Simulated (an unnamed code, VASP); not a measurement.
# LiCl: VASP beside the unnamed code, part 2 of 2

One calculation is typed for both programs; each brings its own data sets. How far apart do they land? The structure shown is the end of the unnamed-code relaxation below.

VASP 6.6.1 and the unnamed code.

So far: Set-up; the unnamed code: relaxation, HSE06.

### 3. VASP: single point, HSE06

Level of this step: HSE06; plane waves and PAW (Li_sv, Cl) (VASP).

The same cell, functional, mesh and smearing now go to VASP, with its own data sets.

Lines of VASP's logs that name or quote its potential files are left out.

The run reads the wave functions of an earlier VASP run, which isn't shown here.

Contents of INCAR:

```
SYSTEM = LiCl
PREC = Accurate
ENCUT = 650
EDIFF = 1E-06
NELM = 100
ISMEAR = 0
SIGMA = 0.02
LREAL = .FALSE.
ALGO = Normal
LHFCALC = .TRUE.
AEXX = 0.25
GGA = PE
HFSCREEN = 0.208
LASPH = .TRUE.
NBANDS = 11
PRECFOCK = Fast
LORBIT = 11
LWAVE = .FALSE.
LCHARG = .FALSE.
KPAR = 8
ISIF = 2
```

Contents of POSCAR:

```
LiCl
1.0
    0.0000000000      2.5576999950      2.5576999950
    2.5576999950      0.0000000000      2.5576999950
    2.5576999950      2.5576999950      0.0000000000
Li Cl
1 1
Direct
    0.0000000000      0.0000000000      0.0000000000
    0.5000000000      0.5000000000      0.5000000000
```

Contents of KPOINTS:

```
Automatic mesh
0
Gamma
6 6 6
0 0 0
```

Potentials, in the order of the species: Li_sv and Cl (PBE family, release 64).

Started as:

```bash
$ mpirun -np 8 vasp_std
```

Numbers of over 12 decimals in the logs are rounded to 6 here.

The program printed:

```text
[banner, memory and clock lines left out]
running    8 mpi-ranks, on    1 nodes
 distrk:  each k-point on    1 cores,    8 groups
 distr:  one band on    1 cores,    1 groups

 POSCAR found type information on POSCAR LiCl
 POSCAR found :  2 types and       2 ions
|                                                                             |
|           W    W    AA    RRRRR   N    N  II  N    N   GGGG   !!!           |
|           W    W   A  A   R    R  NN   N  II  NN   N  G    G  !!!           |
|           W    W  A    A  R    R  N N  N  II  N N  N  G       !!!           |
|           W WW W  AAAAAA  RRRRR   N  N N  II  N  N N  G  GGG   !            |
|           WW  WW  A    A  R   R   N   NN  II  N   NN  G    G                |
|           W    W  A    A  R    R  N    N  II  N    N   GGGG   !!!           |
|                                                                             |
|     For optimal performance we recommend to set                             |
|       NCORE = 2 up to number-of-cores-per-socket                            |
|     NCORE specifies how many cores store one orbital (NPAR=cpu/NCORE).      |
|     This setting can greatly improve the performance of VASP for DFT.       |
|     The default, NCORE=1 might be grossly inefficient on modern             |
|     multi-core architectures or massively parallel machines. Do your        |
|     Unfortunately you need to use the default for GW and RPA                |
|     calculations (for HF NCORE is supported but not extensively tested      |
|     yet).                                                                   |
|                                                                             |

 LDA part: xc-table for (Slater+PW92), standard interpolation
 found WAVECAR, reading the header
 POSCAR, INCAR and KPOINTS ok, starting setup
 FFT: planning ... GRIDC
 FFT: planning ... GRID_SOFT
 FFT: planning ... GRID
 reading WAVECAR
 the WAVECAR file was read successfully
 initial charge from wavefunction
 entering main loop
       N       E                     dE             d eps       ncg     rms          rms(c)
DAV:   1    -0.845762114816E+01   -0.84576E+01   -0.13705E-01   352   0.320E+00    0.446E-01
DAV:   2    -0.845881691508E+01   -0.11958E-02   -0.42953E-03   454   0.573E-01    0.302E-01
DAV:   3    -0.845873965727E+01    0.77258E-04   -0.16630E-04   469   0.114E-01    0.178E-01
DAV:   4    -0.845870588595E+01    0.33771E-04   -0.20845E-05   422   0.394E-02    0.106E-01
DAV:   5    -0.845869671735E+01    0.91686E-05   -0.10601E-05   523   0.263E-02    0.629E-02
DAV:   6    -0.845869450093E+01    0.22164E-05   -0.28667E-06   405   0.153E-02    0.368E-02
DAV:   7    -0.845869408446E+01    0.41647E-06   -0.11564E-06   385   0.101E-02
   1 F= -.84586941E+01 E0= -.84586941E+01  d E =-.142254E-52
```

From OUTCAR (step 3):

```text
ion  position               nearest neighbor table
   1  0.000  0.000  0.000-   2 2.56   2 2.56   2 2.56   2 2.56   2 2.56   2 2.56
   2  0.500  0.500  0.500-   1 2.56   1 2.56   1 2.56   1 2.56   1 2.56   1 2.56

  LATTYP: Found a face centered cubic cell.
 ALAT       =     5.1153999900

 Subroutine GETGRP returns: Found 48 space group operations
 (whereof 48 operations were pure point group operations)

The static configuration has the point symmetry O_h .

 Found     16 irreducible k-points:

   k-points           NKPTS =     16   k-points in BZ     NKDIM =    216   number of bands    NBANDS=     11

   dimension x,y,z NGX =    30 NGY =   30 NGZ =   30
   dimension x,y,z NGXF=    60 NGYF=   60 NGZF=   60

   ENCUT  =  650.0 eV  47.77 Ry    6.91 a.u.   7.52  7.52  7.52*2*pi/ulx,y,z

   NELECT =      10.0000    total number of electrons

 k-points in reciprocal lattice and weights: Automatic mesh
   0.00000000  0.00000000  0.00000000       0.005
   0.16666667  0.00000000  0.00000000       0.037
   0.33333333  0.00000000  0.00000000       0.037
   0.50000000  0.00000000  0.00000000       0.019
   0.16666667  0.16666667  0.00000000       0.028
   0.33333333  0.16666667  0.00000000       0.111
   0.50000000  0.16666667  0.00000000       0.111
  -0.33333333  0.16666667  0.00000000       0.111
  -0.16666667  0.16666667  0.00000000       0.056
[...]
-0.33333333  0.33333333  0.16666667       0.111
  -0.33333333  0.50000000  0.16666667       0.056

  exchange ACFDT corr.  =         0.00000000  see jH, gK, PRB 81, 115126

 average (electrostatic) potential at core
       1 -56.3832       2 -88.7235

 E-fermi :  -0.1070

 k-point     1 :       0.0000    0.0000    0.0000
  band No.  band energies     occupation
      1     -46.5752      2.00000
      2     -15.0144      2.00000
      3      -0.3195      2.00000
      4      -0.3195      2.00000
      5      -0.3195      2.00000
      6       7.4587      0.00000
      7      13.1523      0.00000
      8      13.1523      0.00000
      9      13.1523      0.00000
     10      15.9570      0.00000
    ...

 k-point     2 :       0.1667    0.0000    0.0000
  band No.  band energies     occupation
      1     -46.5745      2.00000
      2     -14.8690      2.00000
      3      -1.2442      2.00000
      4      -0.3967      2.00000
      5      -0.3967      2.00000
      6       8.1672      0.00000
      7      12.1103      0.00000
      8      12.7589      0.00000
      9      12.7589      0.00000
     10      14.5071      0.00000
    ...

 k-point     3 :       0.3333    0.0000    0.0000
  band No.  band energies     occupation
      1     -46.5729      2.00000
      2     -14.5519      2.00000
      3      -2.7439      2.00000
      4      -0.5399      2.00000
      5      -0.5399      2.00000
      6       8.1488      0.00000
      7      11.2480      0.00000
      8      11.2480      0.00000
      9      13.0822      0.00000
     10      16.4944      0.00000
    ...

  Total       -0.0261709     -0.0261709     -0.0261709     -0.0000000      0.0000000     -0.0000000
  in kB       -1.2529995     -1.2529995     -1.2529995     -0.0000000      0.0000000     -0.0000000
  external PRESSURE =      -1.2529995 kB  Pullay stress =       0.0000000 kB

  energy-cutoff  :      650.00
  volume of cell :       33.46
      direct lattice vectors                 reciprocal lattice vectors
     0.000000000  2.557699995  2.557699995    -0.195488134  0.195488134  0.195488134
     2.557699995  0.000000000  2.557699995     0.195488134 -0.195488134  0.195488134
     2.557699995  2.557699995  0.000000000     0.195488134  0.195488134 -0.195488134

 POSITION                                       TOTAL-FORCE (eV/Angst)
 -----------------------------------------------------------------------------------
      0.00000      0.00000      0.00000        -0.000000     -0.000000      0.000000
      2.55770      2.55770      2.55770         0.000000      0.000000     -0.000000
 -----------------------------------------------------------------------------------
    total drift:                                0.000000      0.000001     -0.000000

  FREE ENERGIE OF THE ION-ELECTRON SYSTEM (eV)
  ---------------------------------------------------
  free  energy   TOTEN  =        -8.4586940845 eV

  energy  without entropy=       -8.4586940845  energy(sigma->0) =       -8.45869408

 total charge
# of ion       s       p       d       tot
------------------------------------------
    1        2.005   0.036   0.000   2.041
    2        1.583   3.613   0.000   5.196
--------------------------------------------------
tot          3.588   3.649   0.000   7.236

[... 3 further parts left out ...]
```

The run ends at a pressure of -0.13 GPa.

### 4. Side by side

Known differences besides the potentials themselves: exact exchange at q = 0 is treated differently, which shows on coarse meshes; VASP keeps PBE cores, the unnamed code makes them for the functional; the cutoff is 420 eV in the unnamed code and 650 eV in VASP; the unnamed code's pressure holds a Pulay correction, VASP's none; VASP takes a coarser grid for exact exchange (PRECFOCK = Fast). Total energies have different zeros and are not compared.

Both answers:

| quantity | unnamed code | VASP | difference |
| --- | --- | --- | --- |
| pressure (GPa) | 0.00 | -0.13 | +0.13 |
| gap on the k mesh (eV) | 7.775 | 7.778 | -0.003 |

A gap on the mesh is an upper bound, since the band edges may lie between its points.

### 5. Outcome

- difference in gap on the k mesh (single point, HSE06): -0.0028 eV

In words: The difference in gap on the k mesh is -0.0028 eV (single point, HSE06), within the 0.08 eV picked in this series as the mark of a large difference. 1 further pair of this series is not shown here. How closely two codes agree says nothing of how well the functional describes the real material.

[Lines on the potential files, build, host, timing and source positions are cut from VASP's logs without a mark.]

[Logs are printed without paths, hosts, clocks, repeated set-up lines and the standing remarks that a program may print on its own settings, such as how far it seeks lower states.]

[Hosts, paths, dates, database ids (printed as entryN), source tags and the programs' standing remarks are cut or masked in the printed files.]

[VASP runs that did not converge can be left out without a line of their own.]
